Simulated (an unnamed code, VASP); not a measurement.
# Ba2H6Os in two plane-wave programs, part 2 of 2

Wanted: the spread between two codes on one cell, functional and k mesh. The cell is taken from a series of runs on this material, whose earlier steps may have relaxed, scaled, displaced or heated it; both programs get it as it stands.

VASP 6.6.1 and the unnamed code.

So far: Starting point; VASP: dielectric response, LDA.

### Step 3. The unnamed code: dielectric response, LDA

Level of this step: the unnamed code beside VASP: Kohn-Sham DFT, plane waves, LDA (unnamed code).

The unnamed code runs on its default PAW (the set named soft_2) files.

The same cell, functional (in two slightly different forms) and mesh now go to the unnamed code, which takes its cutoff from its data sets.

File input.yaml:

```yaml
crystal:
  lattice:
    - [0.0, 4.04620784, 4.04620784]
    - [4.04620784, 0.0, 4.04620784]
    - [4.04620784, 4.04620784, 0.0]
  atoms:
    - { symbol: Ba, position: [0.75, 0.75, 0.75] }
    - { symbol: Ba, position: [0.25, 0.25, 0.25] }
    - { symbol: H, position: [0.78591709, 0.78591709, 0.21408291] }
    - { symbol: H, position: [0.21408291, 0.78591709, 0.21408291] }
    - { symbol: H, position: [0.78591709, 0.21408291, 0.21408291] }
    - { symbol: H, position: [0.21408291, 0.21408291, 0.78591709] }
    - { symbol: H, position: [0.78591709, 0.21408291, 0.78591709] }
    - { symbol: H, position: [0.21408291, 0.78591709, 0.78591709] }
    - { symbol: Os, position: [0.0, 0.0, 0.0] }
kpoints:
  mp_grid: { grid: [6, 6, 6] }
hamiltonian:
  xc: lda
scf:
  occupations: { method: fixed }
dielectric: {}
```

Started as:

```console
$ dft run input.yaml --threads 4 --pin off --max-ram 7372MiB --backend cpu --events-out ev --progress --plain --runs-dir out
```

Numbers of over 12 decimals in the logs are rounded to 6 here.

The program printed:

```text
Engine: dft, aarch64-unknown-linux-gnu
Pseudopotentials: kind: paw
Pseudopotential: Ba, paw, valence charge 10, recommended cutoff 420 eV (normal), Ba.paw
Pseudopotential: H, paw, valence charge 1, recommended cutoff 420 eV (normal), H.paw
Pseudopotential: Os, paw, valence charge 16, recommended cutoff 420 eV (normal), Os.paw
Functional definition: SPW92
  exchange = slater_x
  correlation = pw_c
Crystal: 9 atoms, lattice volume = 132.487 Å³
Basis set: ecut = 420 eV, 2637 PW (Γ), exchange–correlation on 80×80×80 points (8 copies of the dense FFT grid, shifted against one another)
Bands: 30, of which v1, the nominal top of the filled ones, is band 21 counted from 1 (20 counted from 0)
Symmetry: 48 space group operations
k-points: 30 of 216 (irreducible under 8 space group operations, time reversal used)
Non-local potential: Ba, projectors of the file, l = 0: 3, l = 1: 2, l = 2: 2, l = 3: 2
Non-local potential: H, projectors of the file, l = 0: 2, l = 1: 1
Non-local potential: Os, projectors of the file, l = 0: 3, l = 1: 2, l = 2: 2, l = 3: 1
PAW form: soft (Blöchl's): semilocal exchange-correlation on the pseudo side does not see the compensation charge
PAW frozen core: Ba, regenerated for the run's functional, and the local potential with it (the file was generated under x = pbe(κ = 0.804, μ = 0.219515), c = pbe(β = 0.066725))
PAW frozen core: Os, regenerated for the run's functional, and the local potential with it (the file was generated under x = pbe(κ = 0.804, μ = 0.219515), c = pbe(β = 0.066725))
PAW one-centre angular grid: Ba, 194 points (default); XC on 64 Gauss nodes
PAW one-centre angular grid: H, 110 points (default); XC on 64 Gauss nodes
PAW one-centre angular grid: Os, 590 points (default); XC on 64 Gauss nodes
Initial density: superposition of atomic densities (neutral atoms: chi_scale 0, normalization atom), corrected by the library's trained network
Initial wavefunctions: pseudopotential atomic-orbital guess
Functional: x = slater, c = lda
SCF iter   1: F=—  HF=-22776.569450 eV  |F-HF|=—  |Δ(HF+E_count)|=         —  Δρ=9.91e-3  dr2=1.03e-1  ethr=1.77e-3  ⟨swp⟩=4.6  Hψ=3590  notcnv=0  defer=200
preconditioner: auto → Resta (q_TF=auto, 2.253 Å⁻¹)  ε∞=3.8  [insulator: Δε(μ)=1.800 eV  Ē_g=10.573 eV  n_scr=26 (ndim 8)  ℏωp=17.7 eV  f_vac=0.049  ε∞_Penn≈3.8]
SCF iter   2: F=—  HF=-22776.544117 eV  |F-HF|=—  |Δ(HF+E_count)|=   2.53e-2  Δρ=4.45e-3  dr2=3.49e-2  ethr=2.46e-4  ⟨swp⟩=2.0  Hψ=1421  notcnv=0  defer=208
SCF iter   3: F=—  HF=-22776.537337 eV  |F-HF|=—  |Δ(HF+E_count)|=   6.78e-3  Δρ=2.33e-3  dr2=9.82e-3  ethr=8.31e-5  ⟨swp⟩=2.4  Hψ=1325  notcnv=0  defer=208
SCF iter   4: F=—  HF=-22776.535560 eV  |F-HF|=—  |Δ(HF+E_count)|=   1.78e-3  Δρ=4.20e-4  dr2=4.79e-4  ethr=2.34e-5  ⟨swp⟩=2.0  Hψ=1243  notcnv=0  defer=208
SCF iter   5: F=—  HF=-22776.535651 eV  |F-HF|=—  |Δ(HF+E_count)|=   9.17e-5  Δρ=1.39e-4  dr2=7.62e-5  ethr=1.14e-6  ⟨swp⟩=2.0  Hψ=1074  notcnv=0  defer=198
SCF iter   6: F=—  HF=-22776.535648 eV  |F-HF|=—  |Δ(HF+E_count)|=   3.54e-6  Δρ=2.24e-5  dr2=9.67e-7  ethr=1.81e-7  ⟨swp⟩=2.0  Hψ=1235  notcnv=0  defer=111
SCF iter   7: F=—  HF=-22776.535646 eV  |F-HF|=—  |Δ(HF+E_count)|=   1.43e-6  Δρ=7.83e-6  dr2=2.12e-7  ethr=2.30e-9  ⟨swp⟩=2.0  Hψ=1254  notcnv=0  defer=104
SCF iter   8: F=—  HF=-22776.535646 eV  |F-HF|=—  |Δ(HF+E_count)|=   1.10e-9  Δρ=6.93e-7  dr2=1.19e-9  ethr=5.05e-10  ⟨swp⟩=2.0  Hψ=1113  notcnv=0  defer=104
SCF iter   9: F=-22776.535646 eV  HF=-22776.535646 eV  |F-HF|=3.64e-11  |Δ(HF+E_count)|=  1.60e-10  Δρ=1.41e-7  dr2=5.75e-11  ethr=1.00e-12  ⟨swp⟩=13.0  Hψ=5481  notcnv=0
SCF 1 converged in 9 iterations: F = -22776.535646 eV  dr2 = 5.75e-11
  greatest PAW one-centre occupation: 1.000 electrons in one spin orbital (limit 2), on the Os atom at site 8 (counted from 0), in its partial waves of l = 0
NSCF: frozen V_eff on 2 k-points
DFPT response loops at Γ: preconditioner auto → Resta (q_TF=auto, 2.253 Å⁻¹)  ε∞=5.8 (no band partly filled); β = 1.00, the filter's whole step (`scf.mixing.beta` (0.50) is not read by the response loops at its default; to damp them type it under 1.00, their step now; it binds the ground state too); Broyden in place of MSR1
── the response to a field inside a basis, on 6×6×6 k-points: an SCF that follows is theirs, and a resumed run solves both again ──
Bands: 22, of which v1, the nominal top of the filled ones, is band 21 counted from 1 (20 counted from 0)
k-points: 28 of 216 (irreducible under 12 space group operations)
Initial density: handed on by an earlier stage of this run
Initial wavefunctions: pseudopotential atomic-orbital guess (no wavefunctions were taken with the density)
Eigensolver: Dense (28 Hₖ)
SCF iter   1: F=—  HF=-22776.523387 eV  |F-HF|=—  |Δ(HF+E_count)|=         —  Δρ=1.23e-4  dr2=4.39e-6  ethr=1.00e-1
preconditioner: auto → Resta (q_TF=auto, 2.253 Å⁻¹)  ε∞=5.2  [insulator: Δε(μ)=1.830 eV  Ē_g=8.607 eV  n_scr=26 (ndim 8)  ℏωp=17.7 eV  f_vac=0.033  ε∞_Penn≈5.2]
SCF iter   2: F=—  HF=-22776.523388 eV  |F-HF|=—  |Δ(HF+E_count)|=   1.01e-6  Δρ=6.40e-5  dr2=1.22e-6  ethr=1.05e-8
SCF iter   3: F=—  HF=-22776.523389 eV  |F-HF|=—  |Δ(HF+E_count)|=   5.86e-7  Δρ=7.87e-6  dr2=1.84e-7  ethr=2.91e-9
SCF iter   4: F=-22776.523389 eV  HF=-22776.523389 eV  |F-HF|=1.98e-9  |Δ(HF+E_count)|=   2.29e-8  Δρ=2.98e-6  dr2=1.21e-8  ethr=4.38e-10
SCF 1 converged in 4 iterations: F = -22776.523389 eV  dr2 = 1.21e-8
DFPT response loops at Γ: preconditioner auto → none (the input reference at scf.mixing.eps_inf says where Resta's filter doesn't serve); β = 0.50; Broyden in place of MSR1
SCF converged after 9 iterations
Free energy (F): -22776.535646 eV
Harris-Foulkes:  -22776.535646 eV  (|F-HF|=3.64e-11)
Internal energy: -22776.535646 eV  (E = F + TS)
E sigma→0 (E₀):  -22776.535646 eV
Fermi energy:    6.996486 eV
--- Per-component energies (eV) ---
  E_band       = -430.535802
  E_kinetic    = 979.665952
  E_local      = -2922.121353  (includes V_loc(G=0)·N_el)
  E_nonlocal   = 132.830711
  E_hartree    = 1151.011795
  E_xc         = -652.917408
  E_vxc        = -626.119803  (∫ρ·V_xc dr)
  E_paw        = -18865.833422  (= ΣΔE_a)
  E_vpaw       = -296.808756  (= ΣTr[D̂ρ^β])
  E_aug_tail   = -0.006556  (compensation charges beyond the density's cutoff)
  E_ewald      = -2600.093131
  E_core_change = 0.927765  (= ΣΔE_core)
  E_smearing   = -0.000000  (= −TS)
  E_closure    = 0.000000  (closes the sum)
  Σ components = -22776.535646   (vs F -22776.535646, Δ=0.00e0)
--- Band table (eV; the first three rows and the last of 30) ---
  k-point 0: bands = [... 17 lower, 4.2575, 6.9965, 6.9965, 6.9965, 9.7306, 9.8027, 9.8027, 13.2586, ... 5 higher]
  k-point 1: bands = [... 17 lower, 4.4248, 6.9173, 6.9562, 6.9562, 9.8585, 9.8585, 10.2206, 11.8914, ... 5 higher]
  k-point 2: bands = [... 17 lower, 4.7987, 6.6749, 6.8534, 6.8534, 10.0728, 10.0728, 10.5572, 11.2398, ... 5 higher]
  k-point 29: bands = [... 17 lower, 5.3605, 6.4964, 6.6680, 6.7225, 8.7952, 9.6134, 10.2089, 10.7177, ... 5 higher]
--- Dielectric response (ions clamped): 3 representative field directions + reference, inside a basis on a mesh of 216 k-points (Σ response iterations 12) ---
  ε∞ (high-frequency dielectric tensor):
        4.580585    -0.000000    -0.000000
       -0.000000     4.580585     0.000000
       -0.000000     0.000000     4.580585
  Born effective charges Z* (e; rows j = field, columns β = displacement):
    site 0:
         2.44279    0.00000    0.00000
        -0.00000    2.44279   -0.00000
        -0.00000   -0.00000    2.44279
    site 1:
         2.44279   -0.00000   -0.00000
         0.00000    2.44279    0.00000
         0.00000   -0.00000    2.44279
    site 2:
         0.00324    0.00000   -0.00000
        -0.00000    0.00324    0.00000
         0.00000   -0.00000   -0.93206
    site 3:
         0.00324    0.00000    0.00000
         0.00000   -0.93206    0.00000
         0.00000   -0.00000    0.00324
    site 4:
        -0.93206   -0.00000   -0.00000
        -0.00000    0.00324    0.00000
         0.00000   -0.00000    0.00324
    site 5:
         0.00324    0.00000   -0.00000
        -0.00000    0.00324    0.00000
         0.00000   -0.00000   -0.93206
    site 6:
         0.00324    0.00000   -0.00000
        -0.00000   -0.93206    0.00000
         0.00000   -0.00000    0.00324
    site 7:
        -0.93206   -0.00000   -0.00000
        -0.00000    0.00324    0.00000
         0.00000   -0.00000    0.00324
    site 8:
        -3.03444   -0.00000    0.00000
         0.00000   -3.03444   -0.00000
         0.00000    0.00000   -3.03444
  Z* charge neutrality: 1.869e-3 e pre-enforcement
  solved inside a basis spanned on kpoints, on 6×6×6 k-points, its susceptibility summed on 10×10×10: ε∞ is read to err by 1.3e-2, Z* by 1.8e-2 e (field_mesh: kpoints solves on kpoints); Z* is corrected for what the basis lacks
```

Elapsed: 32 s, on 4 threads of Arm Neoverse V1, shared host; peak memory 0.83 GiB.

In the SCF lines HF is the Harris–Foulkes energy and dr2 the Hartree energy of the density residual, in eV; the loop may stop once dr2 is under the threshold and the program's other checks hold. Hψ counts applications of the Hamiltonian.

### Step 4. Side by side

Known differences besides the potentials themselves: fixed occupations in the unnamed code, narrow Gaussian smearing in VASP; VASP's response is taken on the typed mesh, the unnamed code refines its own for the field response alone; the data sets hold 42 valence electrons in the unnamed code (on its default PAW (the set named soft_2) files) and 34 in VASP; the cutoff is 420 eV in the unnamed code and 520 eV in VASP; VASP's log shows a relativistic correction to its local exchange, the unnamed code's none. Total energies have different zeros and are not compared.

The two programs side by side:

```tsv
quantity	unnamed code	VASP	difference
ε∞ xx	4.58	4.60	-0.40 %
ε∞ yy	4.58	4.60	-0.40 %
ε∞ zz	4.58	4.60	-0.40 %
```

### Step 5. Outcome

| Property | Result |
| --- | --- |
| difference in ε∞ xx (dielectric response, LDA) | -0.40 % |

The difference in ε∞ xx is -0.40 % (dielectric response, LDA), within the 5 % picked in this series as the mark of a large difference. The data sets hold unlike numbers of valence electrons (42 in the unnamed code and 34 in VASP), so part of the differences may come from the potentials. Such differences can come from data sets, numerical settings and the points named under the comparisons, not from the functional's error against experiment.

[Lines on the potential files, build, host, timing and source positions are cut from VASP's logs without a mark.]

[Logs are printed without paths, hosts, clocks, repeated set-up lines and the standing remarks that a program may print on its own settings, such as how far it seeks lower states.]

[Hosts, paths, dates, database ids (printed as entryN), source tags and the programs' standing remarks are cut or masked in the printed files.]

[VASP runs that did not converge can be left out without a line of their own.]
